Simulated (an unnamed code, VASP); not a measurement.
# Hg12BiS11 (Bi_S): VASP beside the unnamed code, part 2 of 2

One calculation is typed for both programs; each brings its own data sets. How far apart do they land? The cell is taken from a series of runs on this material, whose earlier steps may have relaxed, scaled, displaced or heated it; both programs get it as it stands.

VASP 6.6.1 and the unnamed code.

So far: Starting point; the unnamed code: single point, HSE06.

In doubt: a hybrid run on one k-point (step 2), which bears on gaps, levels and energies.

**3. VASP: single point, HSE06**

Level of this step: HSE06, spin-polarised from a ferromagnetic start; plane waves and PAW (Hg, S, Bi_d) (VASP).

The same cell, functional and mesh now go to VASP, with its own data sets.

Lines of VASP's logs that name or quote its potential files are left out.

The run reads the wave functions of an earlier VASP run, which isn't shown here.

INCAR

```
SYSTEM = Hg12BiS11
PREC = Accurate
ENCUT = 400
EDIFF = 1E-06
NELM = 100
ISMEAR = 0
SIGMA = 0.01
LREAL = Auto
ALGO = Normal
LHFCALC = .TRUE.
AEXX = 0.25
GGA = PE
HFSCREEN = 0.208
LASPH = .TRUE.
NBANDS = 152
ISPIN = 2
MAGMOM = 0 -0 0 0 0 0.01 0.02 -0 0 0 -0 0 0 0 -0 -0 0.05 0 0 0.06 -0 0 0.01 0.27
PRECFOCK = Fast
LORBIT = 11
LWAVE = .FALSE.
LCHARG = .FALSE.
ISIF = 2
NUPDOWN = 1
```

POSCAR

```
Hg12BiS11
1.0
    8.9323426464      0.0000000582      0.0000000000
   -4.4661713736      7.7356356179      0.0000000000
    0.0000000000      0.0000000000      9.7604129139
Hg S Bi
12 11 1
Direct
    0.1693269027      0.0420882961      0.6746464949
    0.3689914661      0.3720574485      0.0052193085
    0.0470736499      0.1585977189      0.3128777518
    0.0782817591      0.4544271421      0.6263162393
    0.3748265090      0.8587353849      0.0304414148
    0.9733368123      0.6070490449      0.2950065038
    0.6102585895      0.9810567205      0.7008458126
    0.8609762823      0.3744131016      0.9672680198
    0.4572609775      0.0866790060      0.3702461548
    0.6236547289      0.5081068716      0.6899521629
    0.9244007410      0.9154843763      0.9930635333
    0.5020058958      0.6385794419      0.3284903543
    0.2502302399      0.9679872953      0.1910819814
    0.2577225049      0.2529163171      0.4938205967
    0.9701724735      0.2501123910      0.8076396986
    0.2566567763      0.4846308549      0.1702660032
    0.1924589465      0.6807104151      0.4627942755
    0.0518061869      0.8079688264      0.8339366304
    0.8168774999      0.0438314196      0.1506066234
    0.6789657932      0.2053841772      0.5377428305
    0.4732944083      0.2531262643      0.8387544741
    0.7607285792      0.5129047000      0.1191293505
    0.5149034015      0.7642258411      0.8743976509
    0.7758711574      0.7891198537      0.5135668882
```

KPOINTS

```
Automatic mesh
0
Gamma
1 1 1
0 0 0
```

PAW data sets: Hg, S and Bi_d (PBE family, release 64).

Run with:

```
$ export OMP_NUM_THREADS=3
$ mpirun -np 1 vasp_gam
```

Numbers of over 12 decimals in the logs are rounded to 6 here.

The log of the run:

```text
[banner, memory and clock lines left out]
running    1 mpi-ranks, on    1 nodes
 distrk:  each k-point on    1 cores,    1 groups
 distr:  one band on    1 cores,    1 groups
 Offloading initialized ...    1 GPUs detected
 POSCAR found type information on POSCAR HgS Bi
 POSCAR found :  3 types and      24 ions
 LDA part: xc-table for (Slater+PW92), standard interpolation
 found WAVECAR, reading the header
 POSCAR, INCAR and KPOINTS ok, starting setup
 FFT: planning ... GRIDC
 FFT: planning ... GRID_SOFT
 FFT: planning ... GRID
 reading WAVECAR
 the WAVECAR file was read successfully
 initial charge from wavefunction
 entering main loop
       N       E                     dE             d eps       ncg     rms          rms(c)
DAV:   1    -0.670126809177E+02   -0.67013E+02   -0.50515E+00   656   0.795E+00    0.853E+00
DAV:   2    -0.670528528098E+02   -0.40172E-01   -0.72795E-01   656   0.294E+00    0.519E+00
DAV:   3    -0.670405634134E+02    0.12289E-01   -0.74919E-02   728   0.915E-01    0.340E+00
DAV:   4    -0.670379344992E+02    0.26289E-02   -0.67618E-03   664   0.254E-01    0.206E+00
DAV:   5    -0.670372302007E+02    0.70430E-03   -0.13882E-03   672   0.988E-02    0.122E+00
DAV:   6    -0.670370777987E+02    0.15240E-03   -0.29336E-04   672   0.443E-02    0.708E-01
DAV:   7    -0.670370224254E+02    0.55373E-04   -0.45546E-05   672   0.204E-02    0.418E-01
DAV:   8    -0.670370085250E+02    0.13900E-04   -0.22046E-05   656   0.134E-02    0.247E-01
DAV:   9    -0.670370078639E+02    0.66108E-06   -0.80444E-06   576   0.822E-03
   1 F= -.67037008E+02 E0= -.67037008E+02  d E =-.380681E-24  mag=     1.0000
```

Hardware: 1 × NVIDIA H100 80GB HBM3 (shared with other runs) with 1 MPI rank × 3 threads of AMD EPYC 7R13 (Zen 3), shared host.

OUTCAR, selected parts (step 3):

```text
ion  position               nearest neighbor table
   1  0.169  0.042  0.675-  18 2.39  14 2.41  21 2.89  24 3.46  11 3.64   9 3.82
   2  0.369  0.372  0.005-  16 2.37  21 2.37  22 3.27  23 3.32  10 3.65  12 3.77
   3  0.047  0.159  0.313-  19 2.38  14 2.40  16 2.91  13 3.27  24 3.55  11 3.64
   4  0.078  0.454  0.626-  17 2.37  15 2.37  14 3.22  20 3.24   8 3.74   6 3.80
   5  0.375  0.859  0.030-  23 2.38  13 2.39  16 3.26  18 3.30   7 3.70   9 3.77
   6  0.973  0.607  0.295-  17 2.38  22 2.38  13 3.09  24 3.63   8 3.67   4 3.80
   7  0.610  0.981  0.701-  20 2.39  23 2.39  15 3.08  24 3.32   5 3.70   9 3.80
   8  0.861  0.374  0.967-  22 2.37  15 2.39  19 3.30  21 3.31   6 3.67   4 3.74
   9  0.457  0.087  0.370-  20 2.37  13 2.38  14 3.08  17 3.31   5 3.77   7 3.80   1 3.82
  10  0.624  0.508  0.690-  21 2.46  24 2.77  20 3.33   2 3.65
  11  0.924  0.915  0.993-  19 2.39  18 2.39  13 3.33   1 3.64   3 3.64
  12  0.502  0.639  0.328-  16 2.46  24 2.79  17 3.25   2 3.77
  13  0.250  0.968  0.191-   9 2.38   5 2.39   6 3.09   3 3.27  11 3.33
  14  0.258  0.253  0.494-   3 2.40   1 2.41   9 3.08   4 3.22
  15  0.970  0.250  0.808-   4 2.37   8 2.39   7 3.08
  16  0.257  0.485  0.170-   2 2.37  12 2.46   3 2.91   5 3.26
  17  0.192  0.681  0.463-   4 2.37   6 2.38  12 3.25   9 3.31
  18  0.052  0.808  0.834-   1 2.39  11 2.39   5 3.30
  19  0.817  0.044  0.151-   3 2.38  11 2.39   8 3.30
  20  0.679  0.205  0.538-   9 2.37   7 2.39   4 3.24  10 3.33
  21  0.473  0.253  0.839-   2 2.37  10 2.46   1 2.89   8 3.31
  22  0.761  0.513  0.119-   8 2.37   6 2.38   2 3.27
  23  0.515  0.764  0.874-   5 2.38   7 2.39   2 3.32
  24  0.776  0.789  0.514-  10 2.77  12 2.79   7 3.32   1 3.46   3 3.55   6 3.63

  LATTYP: Found a hexagonal cell.
 ALAT       =     8.9323426464
 C/A-ratio  =     1.0927047137

 Subroutine GETGRP returns: Found  1 space group operations
 (whereof  1 operations were pure point group operations)

The static configuration has the point symmetry C_1 .

 Found      1 irreducible k-points:

   k-points           NKPTS =      1   k-points in BZ     NKDIM =      1   number of bands    NBANDS=    152

   dimension x,y,z NGX =    60 NGY =   60 NGZ =   64
   dimension x,y,z NGXF=   120 NGYF=  120 NGZF=  128

   ENCUT  =  400.0 eV  29.40 Ry    5.42 a.u.  14.57 14.57 15.92*2*pi/ulx,y,z

   NELECT =     225.0000    total number of electrons

 k-points in reciprocal lattice and weights: Automatic mesh
   0.00000000  0.00000000  0.00000000       1.000

  exchange ACFDT corr.  =         0.00000000  see jH, gK, PRB 81, 115126

 average (electrostatic) potential at core
       1 -36.2394       2 -36.2168       3 -36.2180       4 -36.2462       5 -36.1414
       6 -36.3299       7 -36.3163       8 -36.2208       9 -36.2275      10 -35.9350
      11 -36.1139      12 -35.9286      13 -85.9036      14 -85.9188      15 -85.9302
      16 -85.7913      17 -85.9279      18 -85.7686      19 -85.7267      20 -85.8740
      21 -85.8012      22 -85.8399      23 -85.7756      24-102.7142

 E-fermi :   0.6941

 spin component 1
 k-point     1 :       0.0000    0.0000    0.0000
  band No.  band energies     occupation
    ...
    110       0.2574      1.00000
    111       0.3844      1.00000
    112       0.5490      1.00000
    113       1.0136      1.00000
    114       3.1407      0.00000
    115       3.6252      0.00000
    116       3.7832      0.00000
    117       3.9136      0.00000
    118       4.4942      0.00000
    119       4.5426      0.00000
    ...

 spin component 2
 k-point     1 :       0.0000    0.0000    0.0000
  band No.  band energies     occupation
    ...
    108       0.1697      1.00000
    109       0.1750      1.00000
    110       0.2901      1.00000
    111       0.4223      1.00000
    112       0.6026      1.00000
    113       2.5783      0.00000
    114       3.1897      0.00000
    115       3.6845      0.00000
    116       3.8099      0.00000
    117       3.9603      0.00000
    ...

  Total        2.6596938      4.8679136     -1.5610067      1.8885654     -0.1883676      0.0916053
  in kB        6.3184805     11.5644206     -3.7083933      4.4865554     -0.4474941      0.2176213
  external PRESSURE =       4.7248359 kB  Pullay stress =       0.0000000 kB

  energy-cutoff  :      400.00
  volume of cell :      674.42
      direct lattice vectors                 reciprocal lattice vectors
     8.932342646  0.000000058  0.000000000     0.111952713  0.064635930 -0.000000000
    -4.466171374  7.735635618  0.000000000    -0.000000001  0.129271859  0.000000000
     0.000000000  0.000000000  9.760412914     0.000000000 -0.000000000  0.102454682

 POSITION                                       TOTAL-FORCE (eV/Angst)
 -----------------------------------------------------------------------------------
      1.32451      0.32558      6.58483         0.034097      0.042042      0.022492
      1.63429      2.87810      0.05094        -0.000048     -0.003234     -0.000653
     -0.28785      1.22685      3.05382         0.005056      0.041932     -0.016146
     -1.33031      3.51528      6.11311        -0.007234      0.018141     -0.003477
     -0.48718      6.64286      0.29712        -0.024944      0.021463     -0.016357
      5.98299      4.69591      2.87939         0.080630     -0.030520     -0.038457
      1.06947      7.58910      6.84054        -0.076737      0.056548      0.054509
      6.01834      2.89632      9.44094         0.021971     -0.014139      0.000169
      3.69729      0.67052      3.61376         0.001018      0.012332      0.013819
      3.30141      3.93053      6.73422        -0.018893     -0.043877     -0.009767
      4.16835      7.08185      9.69271        -0.000246      0.002487      0.003903
      1.63208      4.93982      3.20620        -0.022905     -0.038043      0.002856
     -2.08805      7.48800      1.86504         0.234133     -0.021112     -0.001621
      1.17250      1.95647      4.81989        -0.114640     -0.216028     -0.011139
      7.54887      1.93478      7.88290        -0.120920      0.186444     -0.015429
      0.12810      3.74893      1.66187         0.232660      0.028011     -0.007779
     -1.32106      5.26573      4.51706        -0.125579     -0.188784      0.033355
     -3.14578      6.25015      8.13957        -0.127127      0.203254      0.007381
      7.10087      0.33906      1.46998         0.250519     -0.004629      0.016271
      5.14747      1.58878      5.24859        -0.074230     -0.218136     -0.037502
      3.09712      1.95809      8.18659        -0.111234      0.249339      0.001996
      4.50437      3.96764      1.16275         0.230921     -0.012806      0.042130
      1.18613      5.91177      8.53448        -0.120754      0.183779     -0.042275
      3.40600      6.10434      5.01262        -0.145512     -0.254465      0.001723
 -----------------------------------------------------------------------------------
    total drift:                                0.000555      0.001261      0.001082

  FREE ENERGIE OF THE ION-ELECTRON SYSTEM (eV)
  ---------------------------------------------------
  free  energy   TOTEN  =       -67.0370078639 eV

  energy  without entropy=      -67.0370078639  energy(sigma->0) =      -67.03700786

 total charge
# of ion       s       p       d       tot
------------------------------------------
    1        0.770   0.349   9.377  10.496
    2        0.797   0.331   9.373  10.501
    3        0.774   0.350   9.375  10.499
    4        0.792   0.337   9.374  10.504
    5        0.775   0.324   9.381  10.480
    6        0.781   0.345   9.371  10.497
    7        0.775   0.355   9.369  10.499
    8        0.777   0.327   9.379  10.483
    9        0.787   0.341   9.376  10.505
   10        0.854   0.267   9.363  10.483
   11        0.773   0.325   9.379  10.476
   12        0.849   0.264   9.365  10.477
   13        1.342   2.348   0.000   3.689
   14        1.343   2.338   0.000   3.681
   15        1.342   2.347   0.000   3.689
   16        1.348   2.338   0.000   3.686
   17        1.344   2.338   0.000   3.681
   18        1.345   2.331   0.000   3.675
   19        1.344   2.333   0.000   3.677
   20        1.342   2.340   0.000   3.682
   21        1.349   2.336   0.000   3.686
   22        1.343   2.338   0.000   3.681
   23        1.344   2.335   0.000   3.679
   24        1.569   1.385   9.908  12.862
--------------------------------------------------
tot         25.857  31.022 122.391 179.270

 magnetization (x)
# of ion       s       p       d       tot
------------------------------------------
    1       -0.000   0.000   0.001   0.001
    2       -0.000   0.001  -0.000   0.000
    3       -0.000   0.000   0.001   0.001
    4       -0.000   0.000   0.000   0.000
    5        0.001   0.001  -0.000   0.003
    6       -0.002   0.004   0.011   0.013
    7       -0.005   0.013   0.022   0.029
    8       -0.000   0.001  -0.000   0.000
    9       -0.001   0.000   0.001   0.000
   10       -0.011  -0.001   0.007  -0.004
   11       -0.000   0.000  -0.000  -0.000
   12       -0.011  -0.001   0.008  -0.004
   13       -0.000   0.000   0.000   0.000
   14       -0.000   0.002   0.000   0.002
   15       -0.000  -0.000   0.000  -0.000
   16        0.000  -0.004   0.000  -0.004
   17        0.002   0.043   0.000   0.045
   18       -0.000   0.001   0.000   0.001
   19       -0.000   0.000   0.000   0.000
   20        0.002   0.058   0.000   0.060
   21        0.000  -0.003   0.000  -0.003
   22        0.000   0.004   0.000   0.005
   23        0.001   0.012   0.000   0.013
   24        0.001   0.395  -0.001   0.394
--------------------------------------------------
tot         -0.023   0.527   0.048   0.553
```

The run ends at a pressure of 0.47 GPa, with forces up to 0.29 eV/Å.

**4. Differences**

Known differences besides the potentials themselves: exact exchange at q = 0 is treated differently, which shows on coarse meshes; VASP keeps PBE cores, the unnamed code makes them for the functional; fixed occupations in the unnamed code, narrow Gaussian smearing in VASP; the data sets hold 321 valence electrons in the unnamed code (on its default PAW (the set named soft_2) files) and 225 in VASP; the cutoff is 420 eV in the unnamed code and 400 eV in VASP (PREC = Accurate, projectors in real space); VASP takes a coarser grid for exact exchange (PRECFOCK = Fast); site moments are counted in spheres of each program's own size. Total energies have different zeros and are not compared.

The two programs side by side:

```
                             quantity  unnamed  VASP  difference
total moment, fixed by the input (μB)    1.00  1.00        0.00
                  moment on Bi24 (μB)    0.27  0.39       -0.12
                   moment on S20 (μB)    0.06  0.06        0.00
```

Forces on 7 of the 24 atoms, those with the largest forces and the largest differences (eV/Å; atoms numbered as in POSCAR):

```
atom         unnamed x, y, z            VASP x, y, z
 S13    0.317, -0.022, 0.012   0.234, -0.021, -0.002
 S18    -0.171, 0.284, 0.010    -0.127, 0.203, 0.007
 S19    0.344, -0.003, 0.014    0.251, -0.005, 0.016
 S20  -0.108, -0.299, -0.037  -0.074, -0.218, -0.038
 S21    -0.159, 0.321, 0.016    -0.111, 0.249, 0.002
 S22    0.324, -0.023, 0.048    0.231, -0.013, 0.042
Bi24   -0.177, -0.304, 0.003   -0.146, -0.254, 0.002
```

The forces differ by 35 meV/Å r.m.s., which is 34.5 % of the r.m.s. force of 0.102 eV/Å (both taken over all components).

**5. Results**

```yaml
r_m_s_force_difference_single_point_hse06: 35 meV/Å
```

What this shows: The r.m.s. force difference is 35 meV/Å (single point, HSE06), beyond the 12 meV/Å picked in this series as the mark of a large difference. The data sets hold unlike numbers of valence electrons (321 in the unnamed code and 225 in VASP), so part of the differences may come from the potentials. What causes the difference of the single point, HSE06 pair stays open here. Such differences can come from data sets, numerical settings and the points named under the comparisons, not from the functional's error against experiment.

[Lines on the potential files, build, host, timing and source positions are cut from VASP's logs without a mark.]

[Logs are printed without paths, hosts, clocks, repeated set-up lines and the standing remarks that a program may print on its own settings, such as how far it seeks lower states.]

[Hosts, paths, dates, database ids (printed as entryN), source tags and the programs' standing remarks are cut or masked in the printed files.]

[VASP runs that did not converge can be left out without a line of their own.]
